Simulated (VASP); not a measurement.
# PdPt (R-3m) in VASP: a series of runs, part 2 of 2

VASP 6.6.1. Earlier steps stand in the parts before.

## (5) Single point, PBEsol

This run uses another cell than the first one, of 16.33 Å³/atom.

The input, INCAR:

```
SYSTEM = PdPt
ALGO = Normal
EDIFF = 1E-7
ENCUT = 520
GGA = PS
ISIF = 2
ISMEAR = -1
LASPH = .True.
LCHARG = .True.
LELF = .True.
LREAL = .False.
LVHAR = .True.
LWAVE = .False.
NBANDS = 17
NELM = 60
PREC = Accurate
SIGMA = 0.1
```

The input, KPOINTS:

```
k-points
0
Gamma
  12 12 12
  0 0 0
```

The input, POSCAR:

```
PdPt
1.0
    1.4193494608      0.8194618551      4.6788707268
   -1.4193494608      0.8194618551      4.6788707268
    0.0000000000     -1.6389237101      4.6788707268
Pd Pt
1 1
Direct
    0.0000000000      0.0000000000      0.0000000000
    0.5000000000      0.5000000000      0.5000000000
```

Potentials or basis: VASP PAW PBE potentials, release 64 (Pd, Pt).

Launch:

```sh
cat potpaw_PBE.64/Pd/POTCAR potpaw_PBE.64/Pt/POTCAR > POTCAR
mpirun -np 1 vasp_std > vasp.out
```

OUTCAR:

```text
SYSTEM = PdPt
   EDIFF = 1E-7
   ENCUT = 520
   GGA = PS
   ISIF = 2
   ISMEAR = -1
   LASPH = .True.
   LREAL = .False.
   NELM = 60
   PREC = Accurate

 ion  position               nearest neighbor table
   1  0.000  0.000  0.000-   2 2.86   2 2.86   2 2.86   2 2.86   2 2.86   2 2.86
   2  0.500  0.500  0.500-   1 2.86   1 2.86   1 2.86   1 2.86   1 2.86   1 2.86

  LATTYP: Found a trigonal (rhomboedric) cell.
 ALAT       =     4.9576105033
 COS(alpha) =     0.8360679349

  Lattice vectors:

 A1 = (   1.4193494608,   0.8194618551,   4.6788707268)
 A2 = (  -1.4193494608,   0.8194618551,   4.6788707268)
 A3 = (   0.0000000000,  -1.6389237101,   4.6788707268)

Analysis of symmetry for initial positions (statically):
=====================================================================
 Subroutine PRICEL returns:
 Original cell was already a primitive cell.

 Routine SETGRP: Setting up the symmetry group for a
 trigonal (rhombohedral) supercell.

 Subroutine GETGRP returns: Found 12 space group operations
 (whereof 12 operations were pure point group operations)
 out of a pool of 12 trial point group operations.

The static configuration has the point symmetry D_3d.

Analysis of symmetry for dynamics (positions and initial velocities):
=====================================================================
 Subroutine PRICEL returns:
 Original cell was already a primitive cell.

 Routine SETGRP: Setting up the symmetry group for a
 trigonal (rhombohedral) supercell.

 Subroutine GETGRP returns: Found 12 space group operations
 (whereof 12 operations were pure point group operations)
 out of a pool of 12 trial point group operations.

The dynamic configuration has the point symmetry D_3d.

 Subroutine INISYM returns: Found 12 space group operations
 (whereof 12 operations are pure point group operations),
 and found     1 'primitive' translations

----------------------------------------------------------------------------------------

                                     Primitive cell

  volume of cell :      32.6520

  direct lattice vectors                    reciprocal lattice vectors
     1.419349461  0.819461855  4.678870727     0.352274062  0.203385509  0.071242262
    -1.419349461  0.819461855  4.678870727    -0.352274062  0.203385509  0.071242262
     0.000000000 -1.638923710  4.678870727     0.000000000 -0.406771018  0.071242262

  length of vectors
     4.957610503  4.957610503  4.957610534     0.412962638  0.412962638  0.412962615

  position of ions in fractional coordinates (direct lattice)
     0.000000000  0.000000000  0.000000000
     0.500000000  0.500000000  0.500000000

  ion indices of the primitive-cell ions
   primitive index   ion index
                 1           1
                 2           2

----------------------------------------------------------------------------------------

 KPOINTS: k-points

Automatic generation of k-mesh.
 Grid dimensions read from file:
 generate k-points for:   12   12   12

 Generating k-lattice:

  Cartesian coordinates                     Fractional coordinates (reciprocal lattice)
     0.029356172  0.016948792  0.005936855     0.083333333  0.000000000  0.000000000
    -0.029356172  0.016948792  0.005936855     0.000000000  0.083333333  0.000000000
     0.000000000 -0.033897585  0.005936855     0.000000000  0.000000000  0.083333333

  Length of vectors
     0.034413553  0.034413553  0.034413551

  Shift w.r.t. Gamma in fractional coordinates (k-lattice)
     0.000000000  0.000000000  0.000000000

 Subroutine IBZKPT returns following result:
 ===========================================

 Found    189 irreducible k-points:

 Following reciprocal coordinates:
            Coordinates               Weight
  0.000000  0.000000  0.000000      1.000000
  0.083333 -0.000000 -0.000000      6.000000
  0.166667  0.000000 -0.000000      6.000000
  0.250000 -0.000000 -0.000000      6.000000
  0.333333  0.000000 -0.000000      6.000000
  0.416667  0.000000  0.000000      6.000000
[... 16 lines left out ...]
  0.500000  0.166667 -0.000000     12.000000
 -0.416667  0.166667 -0.000000     12.000000
 [... further k-points ...]
   k-points           NKPTS =    189   k-points in BZ     NKDIM =    189   number of bands    NBANDS=     17
   number of dos      NEDOS =    301   number of ions     NIONS =      2
   total plane-waves  NPLWV =  64000
   dimension x,y,z NGX =    40 NGY =   40 NGZ =   40
   dimension x,y,z NGXF=    80 NGYF=   80 NGZF=   80
   ions per type =               1   1
   NGX,Y,Z   is equivalent  to a cutoff of  13.41, 13.41, 13.41 a.u.
   NGXF,Y,Z  is equivalent  to a cutoff of  26.83, 26.83, 26.83 a.u.
 SYSTEM =  PdPt
   PREC   = accura    normal or accurate (medium, high low for compatibility)
   ISTART =      0    job   : 0-new  1-cont  2-samecut
   ICHARG =      2    charge: 1-file 2-atom 10-const
   ISPIN  =      1    spin polarized calculation?
   LNONCOLLINEAR =      F non collinear calculations
   LSORBIT =      F    spin-orbit coupling
   LASPH  =      T    aspherical Exc in radial PAW
   ENCUT  =  520.0 eV  38.22 Ry    6.18 a.u.   9.22  9.22  9.22*2*pi/ulx,y,z
   NELM   =     60;   NELMIN=  2; NELMDL= -5     # of ELM steps
   EDIFF  = 0.1E-06   stopping-criterion for ELM
   LREAL  =      F    real-space projection
   EDIFFG = 0.1E-05   stopping-criterion for IOM
   NSW    =      0    number of steps for IOM
   IBRION =     -1    ionic relax: 0-MD 1-quasi-New 2-CG
   NFREE  =      0    steps in history (QN), initial steepest desc. (CG)
   ISIF   =      2    stress and relaxation
   ISYM   =      2    0-nonsym 1-usesym 2-fastsym
   POTIM  = 0.5000    time-step for ionic-motion
   TEBEG  =    0.0;   TEEND  =   0.0 temperature during run
   PSTRESS=    0.0 pullay stress
   NELECT =      20.0000    total number of electrons
   NUPDOWN=      -1.0000    fix difference up-down
   EMIN   =  10.00;   EMAX   =-10.00  energy-range for DOS
   EFERMI =   0.00;   METHOD = LEGACY
   ISMEAR =    -1;   SIGMA  =   0.10  broadening in eV -4-tet -1-fermi 0-gaus
   EFERMI_NEDOS =   21; number of points for ismear=-14 and -15
   IALGO  =     38    algorithm
   IMIX   =      4    mixing-type and parameters
     AMIX     =   0.40;   BMIX     =  1.00
     AMIX_MAG =   1.60;   BMIX_MAG =  1.00
  volume/ion in A,a.u.               =      16.33       110.17
  Fermi-wavevector in a.u.,A,eV,Ry     =   1.390320  2.627323 26.299914  1.932989
  Thomas-Fermi vector in A             =   2.514266
   LORBIT       =      0    0 simple, 1 ext, 2 COOP (PROOUT), +10 PAW based schemes
   GGA     = PS    functional components
   LHFCALC =     F    Hartree Fock is set to
   AEXX    =    0.0000 exact exchange contribution
   IVDW    =     0    specifies the selected vdW correction
   LEPSILON=     F    determine dielectric tensor
   LRPA    =     F    only Hartree local field effects (RPA)
 non-spin polarized calculation
  energy-cutoff  :      520.00
  volume of cell :       32.65
 maximum number of plane-waves:       891
 NGX is ok and might be reduce to    40
   NGX = 19   NGY = 19   NGZ = 19

 number of electron      20.0000001 magnetization

 Free energy of the ion-electron system (eV)
  ---------------------------------------------------
  ext. energy  EPLUGINS =         0.00000000
  ---------------------------------------------------
  free energy    TOTEN  =       -12.86631620 eV

  energy without entropy =      -12.74312484  energy(sigma->0) =      -12.80472052

 E-fermi :   8.8074     XC(G=0): -12.9668

 val. band max:        8.8046676191   @ k =  -0.3333  -0.4167   0.2500
 cond. band min:       8.8098708899   @ k =   0.5000   0.2500   0.0000
 fundamental gap:      0.0052032708
 Fermi energy:         8.8074046536

 k-point     1 :       0.0000    0.0000    0.0000
  band No.  band energies     occupation
      1       0.5869      2.00000
      2       3.3741      2.00000
      3       5.6925      2.00000
      4       5.6925      2.00000
      5       5.9279      2.00000
      6       6.1505      2.00000
[... 9 lines left out ...]
     16      28.1345      0.00000
     17      28.1345      0.00000
[... 441 lines left out ...]
 k-point    24 :      -0.4167    0.1667   -0.0000
  band No.  band energies     occupation
      1       4.0738      2.00000
      2       4.5860      2.00000
      3       4.9917      2.00000
      4       5.1692      2.00000
      5       5.7566      2.00000
      6       5.8417      2.00000
[... 9 lines left out ...]
     16      21.5092      0.00000
     17      21.7992      0.00000

 [... further k-points ...]

------------------------ aborting loop because EDIFF is reached ----------------------------------------

  FORCE on cell =-STRESS in cart. coord.  units (eV):
  Direction    XX          YY          ZZ          XY          YZ          ZX
  --------------------------------------------------------------------------------------
  -------------------------------------------------------------------------------------
  Total       -3.9034979     -3.9034985     -3.8113790      0.0000000     -0.0000000      0.0000000
  in kB     -191.5376515   -191.5376804   -187.0175426      0.0000000     -0.0000000      0.0000000
  external PRESSURE =    -190.0309581 kB  Pullay stress =       0.0000000 kB

 VOLUME and BASIS-vectors are now :
 -----------------------------------------------------------------------------
  energy-cutoff  :      520.00
  volume of cell :       32.65
      direct lattice vectors                 reciprocal lattice vectors
     1.419349461  0.819461855  4.678870727     0.352274062  0.203385509  0.071242262
    -1.419349461  0.819461855  4.678870727    -0.352274062  0.203385509  0.071242262
     0.000000000 -1.638923710  4.678870727     0.000000000 -0.406771018  0.071242262

 POSITION                                       TOTAL-FORCE (eV/Angst)
 -----------------------------------------------------------------------------------
      0.00000      0.00000      0.00000        -0.000000      0.000000     -0.000000
      0.00000      0.00000      7.01831         0.000000     -0.000000      0.000000
 -----------------------------------------------------------------------------------
    total drift:                               -0.000000     -0.000000     -0.000000

  FREE ENERGIE OF THE ION-ELECTRON SYSTEM (eV)
  ---------------------------------------------------
  free  energy   TOTEN  =       -12.8663162018 eV

  energy  without entropy=      -12.7431248358  energy(sigma->0) =      -12.80472052
```

stdout:

```text
POSCAR found type information on POSCAR PdPt
 POSCAR found :  2 types and       2 ions
 scaLAPACK will be used
 -----------------------------------------------------------------------------
|                                                                             |
|                                                                             |
|     You enforced a specific xc type in the INCAR file but a different       |
|     I HOPE YOU KNOW WHAT YOU ARE DOING!                                     |
|                                                                             |
 -----------------------------------------------------------------------------

 LDA part: xc-table for (Slater+PW92), standard interpolation
 POSCAR, INCAR and KPOINTS ok, starting setup
 FFT: planning ... GRIDC
 FFT: planning ... GRID_SOFT
 FFT: planning ... GRID
 WAVECAR not read
 entering main loop
```

It took 7 min on 1 thread of Intel Xeon 8259CL, shared host; peak memory 0.33 GiB.

Results:

| Quantity | Value |
| --- | --- |
| Free energy | -12.8663 eV |
| Pressure | -19.0 GPa |
| Band gap on the k mesh | zero (bands 10 and 11 overlap by 1.37 eV) |

Caveat: the cell stands under tension; the PAW data sets were made with another functional, which shifts forces and pressure a little; spin-orbit coupling is left out, which moves the levels of the heavy elements.

## (6) The runs side by side

| cell | gap on the mesh (eV) | pressure (GPa) |
| --- | --- | --- |
| a = 4.832 Å, angles 33.3°, 2 atoms | none | -5.8 |
| a = 4.875 Å, angles 33.3°, 2 atoms | none | -11.0 |
| a = 4.916 Å, angles 33.3°, 2 atoms | none | -15.4 |
| a = 4.958 Å, angles 33.3°, 2 atoms | none | -19.0 |

Alike in all rows: task single point; level PBEsol; potentials or basis VASP PAW PBE potentials, release 64 (Pd, Pt); no spin polarisation; k mesh 12 × 12 × 12; cutoff (eV) 520; smearing fermi-dirac 0.1 eV.

Caveats: the cell stands under tension; the PAW data sets were made with another functional, which shifts forces and pressure a little; spin-orbit coupling is left out, which moves the levels of the heavy elements.

Total energies depend on the potentials used, so only differences within one code and one set of settings carry meaning.
